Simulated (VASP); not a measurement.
# BaCa (Pm-3m) in VASP: relaxation of cell and atoms with PBE

Aim: the relaxation of cell and atoms of BaCa with PBE.

Program: VASP 6.6.1. These are calculated values, not measurements. Logs are shortened: lines on timing, memory, paths and dates and some standing lists are left out, and cuts for length are marked.

### 1 The cell of the first run

It takes space group Pm-3m (No. 221, cubic). Conventional cell: a = 4.718 Å, b = 4.718 Å, c = 4.718 Å, α = 90.00°, β = 90.00°, γ = 90.00°. Ca (site symmetry m-3m) has 8 Ba at 4.09 Å and 6 Ca at 4.72 Å within 5.4 Å. Ba (site symmetry m-3m) has 8 Ca at 4.09 Å and 6 Ba at 4.72 Å within 5.4 Å.

### 2 Relaxation of cell and atoms, PBE

Input file INCAR:

```
  PREC = Accurate
  ENCUT = 600
  EDIFF = 1E-6
  ISMEAR = 0
  SIGMA = 0.1
  LREAL = False
  LASPH = True
  NELM = 100
  ALGO = Fast
  ISIF = 3
  LWAVE = False
  LCHARG = False
  GGA = PE
  IBRION = 2
  NSW = 80
  EDIFFG = -0.01
```

Input file KPOINTS:

```
Automatic mesh
0
Gamma
  10 10 10
```

Input file POSCAR:

```
BaCa
1.0
    4.7184070569      0.0000000000      0.0000000000
    0.0000000000      4.7184070569      0.0000000000
    0.0000000000      0.0000000000      4.7184070569
Ca Ba
1 1
Direct
    0.0000000000      0.0000000000      0.0000000000
    0.5000000000      0.5000000000      0.5000000000
```

Potentials or basis: VASP PAW PBE potentials, release 64 (Ca_sv, Ba_sv).

Started as:

```sh
$ cat potpaw_PBE.64/Ca_sv/POTCAR potpaw_PBE.64/Ba_sv/POTCAR > POTCAR
$ mpirun -np 1 vasp_std > vasp.out
```

OUTCAR:

```text
PREC = Accurate
   ENCUT = 600
   EDIFF = 1E-6
   ISMEAR = 0
   LREAL = False
   LASPH = True
   NELM = 100
   ISIF = 3
   GGA = PE
   IBRION = 2
   NSW = 80
   EDIFFG = -0.01

 ion  position               nearest neighbor table
   1  0.000  0.000  0.000-
   2  0.500  0.500  0.500-

  LATTYP: Found a simple cubic cell.
 ALAT       =     4.7184070569

  Lattice vectors:

 A1 = (   4.7184070569,   0.0000000000,   0.0000000000)
 A2 = (   0.0000000000,   4.7184070569,   0.0000000000)
 A3 = (   0.0000000000,   0.0000000000,   4.7184070569)

Analysis of symmetry for initial positions (statically):
=====================================================================
 Subroutine PRICEL returns:
 Original cell was already a primitive cell.

 Routine SETGRP: Setting up the symmetry group for a
 simple cubic supercell.

 Subroutine GETGRP returns: Found 48 space group operations
 (whereof 48 operations were pure point group operations)
 out of a pool of 48 trial point group operations.

The static configuration has the point symmetry O_h .

Analysis of symmetry for dynamics (positions and initial velocities):
=====================================================================
 Subroutine PRICEL returns:
 Original cell was already a primitive cell.

 Routine SETGRP: Setting up the symmetry group for a
 simple cubic supercell.

 Subroutine GETGRP returns: Found 48 space group operations
 (whereof 48 operations were pure point group operations)
 out of a pool of 48 trial point group operations.

The dynamic configuration has the point symmetry O_h .

 Subroutine INISYM returns: Found 48 space group operations
 (whereof 48 operations are pure point group operations),
 and found     1 'primitive' translations

----------------------------------------------------------------------------------------

                                     Primitive cell

  volume of cell :     105.0476

  direct lattice vectors                    reciprocal lattice vectors
     4.718407057  0.000000000  0.000000000     0.211935933  0.000000000  0.000000000
     0.000000000  4.718407057  0.000000000     0.000000000  0.211935933  0.000000000
     0.000000000  0.000000000  4.718407057     0.000000000  0.000000000  0.211935933

  length of vectors
     4.718407057  4.718407057  4.718407057     0.211935933  0.211935933  0.211935933

  position of ions in fractional coordinates (direct lattice)
     0.000000000  0.000000000  0.000000000
     0.500000000  0.500000000  0.500000000

  ion indices of the primitive-cell ions
   primitive index   ion index
                 1           1
                 2           2

----------------------------------------------------------------------------------------

 KPOINTS: Automatic mesh

Automatic generation of k-mesh.
 Grid dimensions read from file:
 generate k-points for:   10   10   10

 Generating k-lattice:

  Cartesian coordinates                     Fractional coordinates (reciprocal lattice)
     0.021193593  0.000000000  0.000000000     0.100000000  0.000000000  0.000000000
     0.000000000  0.021193593  0.000000000     0.000000000  0.100000000  0.000000000
     0.000000000  0.000000000  0.021193593     0.000000000  0.000000000  0.100000000

  Length of vectors
     0.021193593  0.021193593  0.021193593

  Shift w.r.t. Gamma in fractional coordinates (k-lattice)
     0.000000000  0.000000000  0.000000000

 Subroutine IBZKPT returns following result:
 ===========================================

 Found     56 irreducible k-points:
[... 51 lines left out ...]
   NFREE  =      1    steps in history (QN), initial steepest desc. (CG)
   ISIF   =      3    stress and relaxation
   ISYM   =      2    0-nonsym 1-usesym 2-fastsym
   POTIM  = 0.5000    time-step for ionic-motion
   TEBEG  =    0.0;   TEEND  =   0.0 temperature during run
   PSTRESS=    0.0 pullay stress
   NELECT =      20.0000    total number of electrons
   NUPDOWN=      -1.0000    fix difference up-down
   EMIN   =  10.00;   EMAX   =-10.00  energy-range for DOS
   EFERMI =   0.00;   METHOD = LEGACY
   ISMEAR =     0;   SIGMA  =   0.10  broadening in eV -4-tet -1-fermi 0-gaus
   EFERMI_NEDOS =   21; number of points for ismear=-14 and -15
   IALGO  =     68    algorithm
   IMIX   =      4    mixing-type and parameters
     AMIX     =   0.40;   BMIX     =  1.00
     AMIX_MAG =   1.60;   BMIX_MAG =  1.00
  volume/ion in A,a.u.               =      52.52       354.45
  Fermi-wavevector in a.u.,A,eV,Ry     =   0.941794  1.779733 12.068050  0.886977
  Thomas-Fermi vector in A             =   2.069340
   LORBIT       =      0    0 simple, 1 ext, 2 COOP (PROOUT), +10 PAW based schemes
   GGA     = PE    functional components
   LHFCALC =     F    Hartree Fock is set to
   AEXX    =    0.0000 exact exchange contribution
   IVDW    =     0    specifies the selected vdW correction
   LEPSILON=     F    determine dielectric tensor
   LRPA    =     F    only Hartree local field effects (RPA)
 conjugate gradient relaxation of ions
 non-spin polarized calculation
 RMM-DIIS sequential band-by-band and
 Gauss-broadening in eV      SIGMA  =   0.10
  energy-cutoff  :      600.00
  volume of cell :      105.05
 maximum number of plane-waves:      3544
 NGX is ok and might be reduce to    40
   NGX = 19   NGY = 19   NGZ = 19

--------------------------------------- Ionic step        1  -------------------------------------------

 number of electron      19.9999998 magnetization

 Free energy of the ion-electron system (eV)
  ---------------------------------------------------
  ext. energy  EPLUGINS =         0.00000000
  ---------------------------------------------------
  free energy    TOTEN  =        -3.78009664 eV

  energy without entropy =       -3.76051917  energy(sigma->0) =       -3.77030790

------------------------ aborting loop because EDIFF is reached ----------------------------------------

  FORCE on cell =-STRESS in cart. coord.  units (eV):
  Direction    XX          YY          ZZ          XY          YZ          ZX
  --------------------------------------------------------------------------------------
  -------------------------------------------------------------------------------------
  Total        0.0511718      0.0511718      0.0511718      0.0000000     -0.0000000      0.0000000
  in kB        0.7804679      0.7804679      0.7804679      0.0000000     -0.0000000      0.0000000
  external PRESSURE =       0.7804679 kB  Pullay stress =       0.0000000 kB

 VOLUME and BASIS-vectors are now :
 -----------------------------------------------------------------------------
  energy-cutoff  :      600.00
  volume of cell :      105.05
      direct lattice vectors                 reciprocal lattice vectors
     4.718407057  0.000000000  0.000000000     0.211935933  0.000000000  0.000000000
     0.000000000  4.718407057  0.000000000     0.000000000  0.211935933  0.000000000
     0.000000000  0.000000000  4.718407057     0.000000000  0.000000000  0.211935933

 POSITION                                       TOTAL-FORCE (eV/Angst)
 -----------------------------------------------------------------------------------
      0.00000      0.00000      0.00000         0.000000      0.000000      0.000000
      2.35920      2.35920      2.35920         0.000000      0.000000      0.000000
 -----------------------------------------------------------------------------------
    total drift:                               -0.000000      0.000000     -0.000000

  FREE ENERGIE OF THE ION-ELECTRON SYSTEM (eV)
  ---------------------------------------------------
  free  energy   TOTEN  =        -3.7800966392 eV

  energy  without entropy=       -3.7605191677  energy(sigma->0) =       -3.77030790

--------------------------------------- Ionic step        2  -------------------------------------------

 number of electron      19.9999998 magnetization

 Free energy of the ion-electron system (eV)
  ---------------------------------------------------
  ext. energy  EPLUGINS =         0.00000000
  ---------------------------------------------------
  free energy    TOTEN  =        -3.78023004 eV

  energy without entropy =       -3.76066335  energy(sigma->0) =       -3.77044669

 E-fermi :   1.7287     XC(G=0):  -7.5420

 val. band max:        1.7262924375   @ k =   0.3000   0.3000   0.2000
 cond. band min:       1.7375252393   @ k =   0.3000   0.2000   0.2000
 fundamental gap:      0.0112328018
 Fermi energy:         1.7287435613

 k-point     1 :       0.0000    0.0000    0.0000
  band No.  band energies     occupation
      1     -40.6042      2.00000
      2     -26.8520      2.00000
      3     -21.5790      2.00000
      4     -21.5790      2.00000
      5     -21.5790      2.00000
      6     -11.9861      2.00000
      7     -11.9861      2.00000
      8     -11.9861      2.00000
      9      -1.5707      2.00000
     10       1.4951      1.99905
     11       1.4951      1.99905
     12       3.7963      0.00000
     13       3.7963      0.00000
     14       3.7963      0.00000
[... 377 lines left out ...]
      1     -40.6039      2.00000
      2     -26.8465      2.00000
      3     -21.5841      2.00000
      4     -21.5792      2.00000
      5     -21.5791      2.00000
      6     -12.0896      2.00000
      7     -11.9924      2.00000
      8     -11.9914      2.00000
      9      -0.6262      2.00000
     10       1.4795      1.99958
     11       1.9958      0.00016
     12       3.2354      0.00000
     13       3.3597      0.00000
     14       3.5699      0.00000

 [... further k-points ...]
[... 5 lines left out ...]
  --------------------------------------------------------------------------------------
  -------------------------------------------------------------------------------------
  Total        0.0195767      0.0195767      0.0195767     -0.0000000     -0.0000000      0.0000000
  in kB        0.2974791      0.2974791      0.2974791     -0.0000000     -0.0000000      0.0000000
  external PRESSURE =       0.2974791 kB  Pullay stress =       0.0000000 kB

 VOLUME and BASIS-vectors are now :
 -----------------------------------------------------------------------------
  energy-cutoff  :      600.00
  volume of cell :      105.44
      direct lattice vectors                 reciprocal lattice vectors
     4.724231136 -0.000000000  0.000000000     0.211674656 -0.000000000  0.000000000
     0.000000000  4.724231136  0.000000000     0.000000000  0.211674656  0.000000000
    -0.000000000 -0.000000000  4.724231136    -0.000000000 -0.000000000  0.211674656

 POSITION                                       TOTAL-FORCE (eV/Angst)
 -----------------------------------------------------------------------------------
      0.00000      0.00000      0.00000        -0.000000      0.000000      0.000000
      2.36212      2.36212      2.36212         0.000000     -0.000000      0.000000
 -----------------------------------------------------------------------------------
    total drift:                                0.000000      0.000000     -0.000000

  FREE ENERGIE OF THE ION-ELECTRON SYSTEM (eV)
  ---------------------------------------------------
  free  energy   TOTEN  =        -3.7802300357 eV

  energy  without entropy=       -3.7606633523  energy(sigma->0) =       -3.77044669

 reached required accuracy - stopping structural energy minimisation
```

Wall time 100 s (1 thread of Intel Xeon 6975P-C (Granite Rapids), shared host); peak memory 0.33 GiB.

Results:

```
Free energy                           : -3.7802 eV
Relaxed volume                        : 52.72 Å³/atom
Relaxed cell                          : a = 4.724 Å, b = 4.724 Å, c = 4.724 Å, α = 90.00°, β = 90.00°, γ = 90.00°
Space group after relaxing (to 0.1 Å) : Pm-3m (No. 221)
Energy gained by relaxing             : 0.1 meV/atom
Ionic steps                           : 2
Pressure after relaxing               : 0.0 GPa
Band gap on the k mesh                : zero (bands 10 and 11 overlap by 0.41 eV)
```

Step by step:
```
step  energy change (eV)  largest force (eV/Å)  pressure (GPa)  volume (Å³)
   1              0.0000                0.0000            0.08       105.05
   2             -0.0001                0.0000            0.03       105.44
```

Final structure:
```
Ca Ba
1.0
     4.72423    0.00000    0.00000
     0.00000    4.72423    0.00000
     0.00000    0.00000    4.72423
Ca Ba
1 1
Cartesian
  0.0000 0.0000 0.0000
  2.3621 2.3621 2.3621
```

Caveat: spin-orbit coupling is left out, which moves the levels of the heavy elements.
